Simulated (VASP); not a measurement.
# RbTeO3 (Pm-3m) in VASP: notebook

RbTeO3 is run at these levels: BLYP+D3(BJ), PBEsol+D3(BJ), LDA; tasks: single point, relaxation of cell and atoms.

Program: VASP 6.6.1. These are calculated values, not measurements. Logs are shortened: lines on timing, memory, paths and dates and some standing lists are left out, and cuts for length are marked.

## (1) The cell of the first run

It takes space group Pm-3m (No. 221, cubic). The conventional cell has a = 4.164 Å, b = 4.164 Å, c = 4.164 Å, α = 90.00°, β = 90.00°, γ = 90.00°. Rb (site symmetry m-3m) has 12 O at 2.94 Å and 8 Te at 3.61 Å within 3.9 Å. Te (site symmetry m-3m) has 6 O at 2.08 Å within 2.8 Å. Within 2.8 Å of O (site symmetry 4/mmm) lie 2 Te at 2.08 Å.

## (2) Single point, BLYP+D3(BJ)

The input, INCAR:

```
PREC = Accurate ; ENCUT = 600
EDIFF = 1E-6 ; ISMEAR = 1
SIGMA = 0.15 ; LREAL = False
LASPH = True ; NELM = 120
ALGO = Normal ; ISIF = 2
LWAVE = False ; LCHARG = False
GGA = B5 ; ALDAX = 1.0
AGGAX = 1.0 ; AGGAC = 1.0
ALDAC = 0.0 ; IVDW = 12
VDW_S6 = 1.0 ; VDW_S8 = 2.6996
VDW_A1 = 0.4298 ; VDW_A2 = 4.2359
NBANDS = 24 ; GGA_COMPAT = False
```

The input, KPOINTS:

```
regular mesh
0
Gamma
  6 6 6
```

The input, POSCAR:

```
RbTeO3
1.0
    4.1635913915      0.0000000000      0.0000000000
    0.0000000000      4.1635913915      0.0000000000
    0.0000000000      0.0000000000      4.1635913915
Rb Te O
1 1 3
Direct
    0.0000000000      0.0000000000      0.0000000000
    0.5000000000      0.5000000000      0.5000000000
    0.5000000000      0.5000000000      0.0000000000
    0.5000000000      0.0000000000      0.5000000000
    0.0000000000      0.5000000000      0.5000000000
```

Potentials or basis: VASP PAW PBE potentials, release 64 (Rb_sv, Te, O).

The run is started by

```console
cat potpaw_PBE.64/Rb_sv/POTCAR potpaw_PBE.64/Te/POTCAR potpaw_PBE.64/O/POTCAR > POTCAR
mpirun -np 1 vasp_std > vasp.out
```

OUTCAR:

```text
PREC = Accurate
   ENCUT = 600
   EDIFF = 1E-6
   ISMEAR = 1
   LREAL = False
   LASPH = True
   NELM = 120
   ISIF = 2
   GGA = B5
   IVDW = 12
 IVDW          = 12

 ion  position               nearest neighbor table
   1  0.000  0.000  0.000-   3 2.94   4 2.94   5 2.94   4 2.94   5 2.94   3 2.94   5 2.94   5 2.94
                             3 2.94   4 2.94   4 2.94   3 2.94   2 3.61   2 3.61   2 3.61   2 3.61
   2  0.500  0.500  0.500-   3 2.08   4 2.08   5 2.08   3 2.08   4 2.08   5 2.08   1 3.61   1 3.61
                             1 3.61   1 3.61   1 3.61   1 3.61   1 3.61   1 3.61
   3  0.500  0.500  0.000-   2 2.08   2 2.08   1 2.94   1 2.94   1 2.94   1 2.94
   4  0.500  0.000  0.500-   2 2.08   2 2.08   1 2.94   1 2.94   1 2.94   1 2.94
   5  0.000  0.500  0.500-   2 2.08   2 2.08   1 2.94   1 2.94   1 2.94   1 2.94

  LATTYP: Found a simple cubic cell.
 ALAT       =     4.1635913915

  Lattice vectors:

 A1 = (   4.1635913915,   0.0000000000,   0.0000000000)
 A2 = (   0.0000000000,   4.1635913915,   0.0000000000)
 A3 = (   0.0000000000,   0.0000000000,   4.1635913915)

Analysis of symmetry for initial positions (statically):
=====================================================================
 Subroutine PRICEL returns:
 Original cell was already a primitive cell.

 Routine SETGRP: Setting up the symmetry group for a
 simple cubic supercell.

 Subroutine GETGRP returns: Found 48 space group operations
 (whereof 48 operations were pure point group operations)
 out of a pool of 48 trial point group operations.

The static configuration has the point symmetry O_h .

Analysis of symmetry for dynamics (positions and initial velocities):
=====================================================================
 Subroutine PRICEL returns:
 Original cell was already a primitive cell.

 Routine SETGRP: Setting up the symmetry group for a
 simple cubic supercell.

 Subroutine GETGRP returns: Found 48 space group operations
 (whereof 48 operations were pure point group operations)
 out of a pool of 48 trial point group operations.

The dynamic configuration has the point symmetry O_h .

 Subroutine INISYM returns: Found 48 space group operations
 (whereof 48 operations are pure point group operations),
 and found     1 'primitive' translations

----------------------------------------------------------------------------------------

                                     Primitive cell

  volume of cell :      72.1779

  direct lattice vectors                    reciprocal lattice vectors
     4.163591391  0.000000000  0.000000000     0.240177267  0.000000000  0.000000000
     0.000000000  4.163591391  0.000000000     0.000000000  0.240177267  0.000000000
     0.000000000  0.000000000  4.163591391     0.000000000  0.000000000  0.240177267

  length of vectors
     4.163591391  4.163591391  4.163591391     0.240177267  0.240177267  0.240177267

  position of ions in fractional coordinates (direct lattice)
     0.000000000  0.000000000  0.000000000
     0.500000000  0.500000000  0.500000000
     0.500000000  0.500000000  0.000000000
     0.500000000  0.000000000  0.500000000
     0.000000000  0.500000000  0.500000000

  ion indices of the primitive-cell ions
   primitive index   ion index
                 1           1
                 2           2
                 3           3
                 4           4
                 5           5

----------------------------------------------------------------------------------------

 KPOINTS: regular mesh

Automatic generation of k-mesh.
 Grid dimensions read from file:
 generate k-points for:    6    6    6

 Generating k-lattice:

  Cartesian coordinates                     Fractional coordinates (reciprocal lattice)
     0.040029544  0.000000000  0.000000000     0.166666667  0.000000000  0.000000000
     0.000000000  0.040029544  0.000000000     0.000000000  0.166666667  0.000000000
     0.000000000  0.000000000  0.040029544     0.000000000  0.000000000  0.166666667

  Length of vectors
     0.040029544  0.040029544  0.040029544

  Shift w.r.t. Gamma in fractional coordinates (k-lattice)
     0.000000000  0.000000000  0.000000000

 Subroutine IBZKPT returns following result:
 ===========================================

 Found     20 irreducible k-points:

 Following reciprocal coordinates:
            Coordinates               Weight
  0.000000  0.000000  0.000000      1.000000
  0.166667  0.000000  0.000000      6.000000
  0.333333  0.000000  0.000000      6.000000
  0.500000  0.000000  0.000000      3.000000
  0.166667  0.166667  0.000000     12.000000
  0.333333  0.166667  0.000000     24.000000
[... 12 lines left out ...]
  0.500000  0.500000  0.333333      6.000000
  0.500000  0.500000  0.500000      1.000000
   k-points           NKPTS =     20   k-points in BZ     NKDIM =     20   number of bands    NBANDS=     24
   number of dos      NEDOS =    301   number of ions     NIONS =      5
   total plane-waves  NPLWV =  46656
   dimension x,y,z NGX =    36 NGY =   36 NGZ =   36
   dimension x,y,z NGXF=    72 NGYF=   72 NGZF=   72
   ions per type =               1   1   3
   NGX,Y,Z   is equivalent  to a cutoff of  14.37, 14.37, 14.37 a.u.
   NGXF,Y,Z  is equivalent  to a cutoff of  28.75, 28.75, 28.75 a.u.
 SYSTEM =  unknown system
   PREC   = accura    normal or accurate (medium, high low for compatibility)
   ISTART =      0    job   : 0-new  1-cont  2-samecut
   ICHARG =      2    charge: 1-file 2-atom 10-const
   ISPIN  =      1    spin polarized calculation?
   LNONCOLLINEAR =      F non collinear calculations
   LSORBIT =      F    spin-orbit coupling
   LASPH  =      T    aspherical Exc in radial PAW
   ENCUT  =  600.0 eV  44.10 Ry    6.64 a.u.   8.32  8.32  8.32*2*pi/ulx,y,z
   NELM   =    120;   NELMIN=  2; NELMDL= -5     # of ELM steps
   EDIFF  = 0.1E-05   stopping-criterion for ELM
   LREAL  =      F    real-space projection
   EDIFFG = 0.1E-04   stopping-criterion for IOM
   NSW    =      0    number of steps for IOM
   IBRION =     -1    ionic relax: 0-MD 1-quasi-New 2-CG
   NFREE  =      0    steps in history (QN), initial steepest desc. (CG)
   ISIF   =      2    stress and relaxation
   ISYM   =      2    0-nonsym 1-usesym 2-fastsym
   POTIM  = 0.5000    time-step for ionic-motion
   TEBEG  =    0.0;   TEEND  =   0.0 temperature during run
   PSTRESS=    0.0 pullay stress
   NELECT =      33.0000    total number of electrons
   NUPDOWN=      -1.0000    fix difference up-down
   EMIN   =  10.00;   EMAX   =-10.00  energy-range for DOS
   EFERMI =   0.00;   METHOD = LEGACY
   ISMEAR =     1;   SIGMA  =   0.15  broadening in eV -4-tet -1-fermi 0-gaus
   EFERMI_NEDOS =   21; number of points for ismear=-14 and -15
   IALGO  =     38    algorithm
   IMIX   =      4    mixing-type and parameters
     AMIX     =   0.40;   BMIX     =  1.00
     AMIX_MAG =   1.60;   BMIX_MAG =  1.00
  volume/ion in A,a.u.               =      14.44        97.42
  Fermi-wavevector in a.u.,A,eV,Ry     =   1.261183  2.383290 21.641183  1.590582
  Thomas-Fermi vector in A             =   2.394655
   LORBIT       =      0    0 simple, 1 ext, 2 COOP (PROOUT), +10 PAW based schemes
   GGA     = B5    functional components
   LHFCALC =     F    Hartree Fock is set to
   AEXX    =    0.0000 exact exchange contribution
   IVDW    =    12    specifies the selected vdW correction
   LEPSILON=     F    determine dielectric tensor
   LRPA    =     F    only Hartree local field effects (RPA)
 non-spin polarized calculation
 Methfessel and Paxton  Order N= 1 SIGMA  =   0.15
  energy-cutoff  :      600.00
  volume of cell :       72.18
 maximum number of plane-waves:      2469
 NGX is ok and might be reduce to    36
   NGX = 17   NGY = 17   NGZ = 17

 number of electron      32.9999997 magnetization

 Free energy of the ion-electron system (eV)
  ---------------------------------------------------
  ext. energy  EPLUGINS =         0.00000000
  ---------------------------------------------------
  free energy    TOTEN  =       -22.93029731 eV

  energy without entropy =      -22.92543584  energy(sigma->0) =      -22.92867682

 E-fermi :   4.4953     XC(G=0):  -9.9653

 val. band max:        4.4636038449   @ k =   0.3333   0.3333   0.0000
 cond. band min:       4.6816206262   @ k =   0.5000   0.1667   0.0000
 fundamental gap:      0.2180167813
 Fermi energy:         4.4953022746

 k-point     1 :       0.0000    0.0000    0.0000
  band No.  band energies     occupation
      1     -19.9421      2.00000
      2     -14.9802      2.00000
      3     -12.3409      2.00000
      4     -12.3409      2.00000
      5      -4.4356      2.00000
      6      -4.4356      2.00000
[... 16 lines left out ...]
     23      12.9377      0.00000
     24      13.2240      0.00000

 k-point     2 :       0.1667    0.0000    0.0000
  band No.  band energies     occupation
      1     -19.9286      2.00000
      2     -14.8947      2.00000
      3     -12.5257      2.00000
      4     -12.3368      2.00000
      5      -4.4068      2.00000
      6      -4.3573      2.00000
[... 16 lines left out ...]
     23      12.6071      0.00000
     24      13.1358      0.00000

 k-point     3 :       0.3333    0.0000    0.0000
  band No.  band energies     occupation
      1     -19.9014      2.00000
      2     -14.6766      2.00000
      3     -12.9367      2.00000
      4     -12.3285      2.00000
      5      -4.7114      2.00000
      6      -4.1778      2.00000
[... 16 lines left out ...]
     23      13.7185      0.00000
     24      13.7331      0.00000
[... 406 lines left out ...]
 k-point    19 :       0.5000    0.5000    0.3333
  band No.  band energies     occupation
      1     -19.8377      2.00000
      2     -13.3300      2.00000
      3     -13.1978      2.00000
      4     -13.1978      2.00000
      5      -8.7561      2.00000
      6      -4.4973      2.00000
[... 16 lines left out ...]
     23      14.5421      0.00000
     24      14.9625      0.00000

 k-point    20 :       0.5000    0.5000    0.5000
  band No.  band energies     occupation
      1     -19.8321      2.00000
      2     -13.1849      2.00000
      3     -13.1849      2.00000
      4     -13.1849      2.00000
      5      -9.2220      2.00000
      6      -4.5694      2.00000
[... 16 lines left out ...]
     23      14.4338      0.00000
     24      14.9356      0.00000

------------------------ aborting loop because EDIFF is reached ----------------------------------------

 Edisp (eV)   -2.65765

 E8    (eV) :    -1.9519

  FORCE on cell =-STRESS in cart. coord.  units (eV):
  Direction    XX          YY          ZZ          XY          YZ          ZX
  --------------------------------------------------------------------------------------
  -------------------------------------------------------------------------------------
  Total      -0.06996    -0.06996    -0.06996    -0.00000     0.00000    -0.00000
  in kB      -1.55301    -1.55301    -1.55301    -0.00000     0.00000    -0.00000
  external pressure =       -1.55 kB  Pullay stress =        0.00 kB

 VOLUME and BASIS-vectors are now :
 -----------------------------------------------------------------------------
  energy-cutoff  :      600.00
  volume of cell :       72.18
      direct lattice vectors                 reciprocal lattice vectors
     4.163591391  0.000000000  0.000000000     0.240177267  0.000000000  0.000000000
     0.000000000  4.163591391  0.000000000     0.000000000  0.240177267  0.000000000
     0.000000000  0.000000000  4.163591391     0.000000000  0.000000000  0.240177267

 POSITION                                       TOTAL-FORCE (eV/Angst)
 -----------------------------------------------------------------------------------
      0.00000      0.00000      0.00000         0.000000      0.000000      0.000000
      2.08180      2.08180      2.08180         0.000000      0.000000      0.000000
      2.08180      2.08180      0.00000         0.000000      0.000000      0.000000
      2.08180      0.00000      2.08180         0.000000      0.000000      0.000000
      0.00000      2.08180      2.08180         0.000000      0.000000      0.000000
 -----------------------------------------------------------------------------------
    total drift:                                0.000000      0.000000      0.000000

  FREE ENERGIE OF THE ION-ELECTRON SYSTEM (eV)
  ---------------------------------------------------
  free  energy   TOTEN  =       -25.5879492854 eV

  energy  without entropy=      -25.5830878117  energy(sigma->0) =      -25.58632879
```

Wall time 1.8 min (1 thread of Intel Xeon 8481C, shared host); peak memory 0.23 GiB.

What came out:

```yaml
Free_energy: -25.5879 eV
Pressure: -0.2 GPa
Band_gap_on_the_k_mesh: zero (an odd number of electrons rules out a gap without spin polarisation)
Dispersion_energy_per_atom: -0.532 eV
```

Caveat: the PAW data sets were made with another functional, which shifts forces and pressure a little; spin-orbit coupling is left out, which moves the levels of the heavy elements; an odd number of electrons without spin polarisation forces a metal; a magnetic or distorted state may lie lower.

## (3) Relaxation of cell and atoms, PBEsol+D3(BJ)

This run uses another cell than the first one, of 14.53 Å³/atom.

The input, INCAR:

```
SYSTEM = RbTeO3
PREC     = Accurate       ! precision mode
ENCUT    = 600            ! plane-wave cutoff, eV
EDIFF    = 1E-7           ! SCF threshold, eV
ISMEAR   = 1              ! smearing method
SIGMA    = 0.15           ! smearing width, eV
LREAL    = .False.        ! projectors in reciprocal space
LASPH    = .True.         ! aspherical terms in the spheres
NELM     = 120            ! most SCF steps
ALGO     = Normal         ! electronic algorithm
ISIF     = 3              ! what is computed and relaxed
LWAVE    = .False.        ! write WAVECAR
LCHARG   = .False.        ! write CHGCAR
GGA      = PS             ! functional
IVDW     = 12             ! dispersion correction
IBRION   = 2              ! ionic algorithm
NSW      = 80             ! ionic steps
EDIFFG   = -0.01          ! ionic threshold
GGA_COMPAT= .False.      
NELMIN   = 4
```

The input, KPOINTS:

```
Automatic mesh
0
Gamma
  6 6 6
  0 0 0
```

Changes to POSCAR since step 2:

```diff
@@ -2,5 +2,5 @@
 1.0
-    4.1635913915      0.0000000000      0.0000000000
-    0.0000000000      4.1635913915      0.0000000000
-    0.0000000000      0.0000000000      4.1635913915
+    4.1723440000      0.0000000000      0.0000000000
+    0.0000000000      4.1723440000      0.0000000000
+    0.0000000000      0.0000000000      4.1723440000
 Rb Te O
```

Potentials or basis: VASP PAW PBE potentials, release 64 (Rb_sv, Te, O).

The run is started by

```console
cat potpaw_PBE.64/Rb_sv/POTCAR potpaw_PBE.64/Te/POTCAR potpaw_PBE.64/O/POTCAR > POTCAR
mpirun -np 1 vasp_std > vasp.out
```

Wall time 2.1 min (1 thread of Intel Xeon 8481C, shared host); peak memory 0.25 GiB.

Results (log left out):

```yaml
Free_energy: -27.6520 eV
Relaxed_volume: 13.71 Å³/atom
Relaxed_cell: a = 4.093 Å, b = 4.093 Å, c = 4.093 Å, α = 90.00°, β = 90.00°, γ = 90.00°
Space_group_after_relaxing_to_0.1_Å: Pm-3m (No. 221)
Energy_gained_by_relaxing: 19.9 meV/atom
Ionic_steps: 3
Pressure_after_relaxing: 0.0 GPa
Band_gap_on_the_k_mesh: zero (an odd number of electrons rules out a gap without spin polarisation)
Dispersion_energy_per_atom: -0.235 eV
```

Step by step:
| step | energy change (eV) | largest force (eV/Å) | pressure (GPa) | volume (Å³) |
| --- | --- | --- | --- | --- |
| 1 | 0.0000 | 0.0000 | -7.33 | 72.63 |
| 2 | -0.0478 | 0.0000 | 6.46 | 65.87 |
| 3 | -0.0995 | 0.0000 | -0.03 | 68.55 |

Final structure:
```yaml
crystal:
  lattice:
    - [4.09270, 0.00000, 0.00000]
    - [0.00000, 4.09270, 0.00000]
    - [0.00000, 0.00000, 4.09270]
  atoms:
    - { symbol: Rb, position: [0.00000, 0.00000, 0.00000] }
    - { symbol: Te, position: [0.50000, 0.50000, 0.50000] }
    - { symbol: O, position: [0.50000, 0.50000, 0.00000] }
    - { symbol: O, position: [0.50000, 0.00000, 0.50000] }
    - { symbol: O, position: [0.00000, 0.50000, 0.50000] }
```

Levels at points of the mesh, in eV from the Fermi level:
```
           k point  band 14  band 15  band 16  band 17  band 18  band 19
(0.00, 0.00, 0.00)    -2.24    -1.96    -1.96    -1.96     6.44     6.53
(0.50, 0.00, 0.00)    -2.42    -2.40    -2.40    -0.03     4.74     7.63
(0.50, 0.50, 0.00)    -2.68    -2.68    -1.25     2.20     3.54     3.54
(0.50, 0.50, 0.50)    -1.21    -1.21    -1.21     2.03     2.03     2.03
```

Caveat: the PAW data sets were made with another functional, which shifts forces and pressure a little; spin-orbit coupling is left out, which moves the levels of the heavy elements; an odd number of electrons without spin polarisation forces a metal; a magnetic or distorted state may lie lower.

## (4) Single point, LDA

This run uses another cell than the first one, of 13.60 Å³/atom.

The input, INCAR:

```
PREC = Accurate ; ENCUT = 600
EDIFF = 1E-6 ; ISMEAR = 1
SIGMA = 0.15 ; LREAL = F
LASPH = T ; NELM = 120
ALGO = Normal ; ISIF = 2
LWAVE = F ; LCHARG = F
GGA = CA ; NBANDS = 24
GGA_COMPAT = F
```

The input, KPOINTS:

```
Automatic mesh
0
Gamma
  6 6 6
```

Changes to POSCAR since step 3:

```diff
@@ -2,5 +2,5 @@
 1.0
-    4.1723440000      0.0000000000      0.0000000000
-    0.0000000000      4.1723440000      0.0000000000
-    0.0000000000      0.0000000000      4.1723440000
+    4.0818285413      0.0000000000      0.0000000000
+    0.0000000000      4.0818285413      0.0000000000
+    0.0000000000      0.0000000000      4.0818285413
 Rb Te O
```

Potentials or basis: VASP PAW LDA potentials, release 64 (Rb_sv, Te, O).

The run is started by

```console
cat potpaw_LDA.64/Rb_sv/POTCAR potpaw_LDA.64/Te/POTCAR potpaw_LDA.64/O/POTCAR > POTCAR
mpirun -np 1 vasp_std > vasp.out
```

Run time: 28 s. Hardware: 1 thread of Intel Xeon 8481C, shared host; peak memory 0.19 GiB.

Results (log left out):

```
Free energy            : -28.5772 eV
Pressure               : -0.1 GPa
Band gap on the k mesh : zero (an odd number of electrons rules out a gap without spin polarisation)
```

Levels at points of the mesh, in eV from the Fermi level:
| k point | band 14 | band 15 | band 16 | band 17 | band 18 | band 19 |
| --- | --- | --- | --- | --- | --- | --- |
| (0.00, 0.00, 0.00) | -2.30 | -2.01 | -2.01 | -2.01 | 6.33 | 6.38 |
| (0.50, 0.00, 0.00) | -2.49 | -2.45 | -2.45 | -0.05 | 4.78 | 7.57 |
| (0.50, 0.50, 0.00) | -2.72 | -2.72 | -1.29 | 2.18 | 3.57 | 3.57 |
| (0.50, 0.50, 0.50) | -1.25 | -1.25 | -1.25 | 2.05 | 2.05 | 2.05 |

Caveat: spin-orbit coupling is left out, which moves the levels of the heavy elements; an odd number of electrons without spin polarisation forces a metal; a magnetic or distorted state may lie lower.

## (5) Overview

| task | level | potentials or basis | cell | gap on the mesh (eV) | pressure (GPa) |
| --- | --- | --- | --- | --- | --- |
| single point | BLYP+D3(BJ) | VASP PAW PBE potentials, release 64 (Rb_sv, Te, O) | a = 4.164 Å, 5 atoms | none | -0.2 |
| relaxation of cell and atoms | PBEsol+D3(BJ) | VASP PAW PBE potentials, release 64 (Rb_sv, Te, O) | relaxed from a = 4.172 Å, 5 atoms | none | 0.0 |
| single point | LDA | VASP PAW LDA potentials, release 64 (Rb_sv, Te, O) | a = 4.082 Å, 5 atoms | none | -0.1 |

Alike in all rows: no spin polarisation; k mesh 6 × 6 × 6; cutoff (eV) 600; smearing methfessel-paxton 0.15 eV.

Caveats: spin-orbit coupling is left out, which moves the levels of the heavy elements; an odd number of electrons without spin polarisation forces a metal; a magnetic or distorted state may lie lower; the PAW data sets were made with another functional, which shifts forces and pressure a little (at least some runs).

Total energies depend on the potentials used, so only differences within one code and one set of settings carry meaning.

The gap in the log of VASP goes by the Fermi energy; the results here count the filled bands.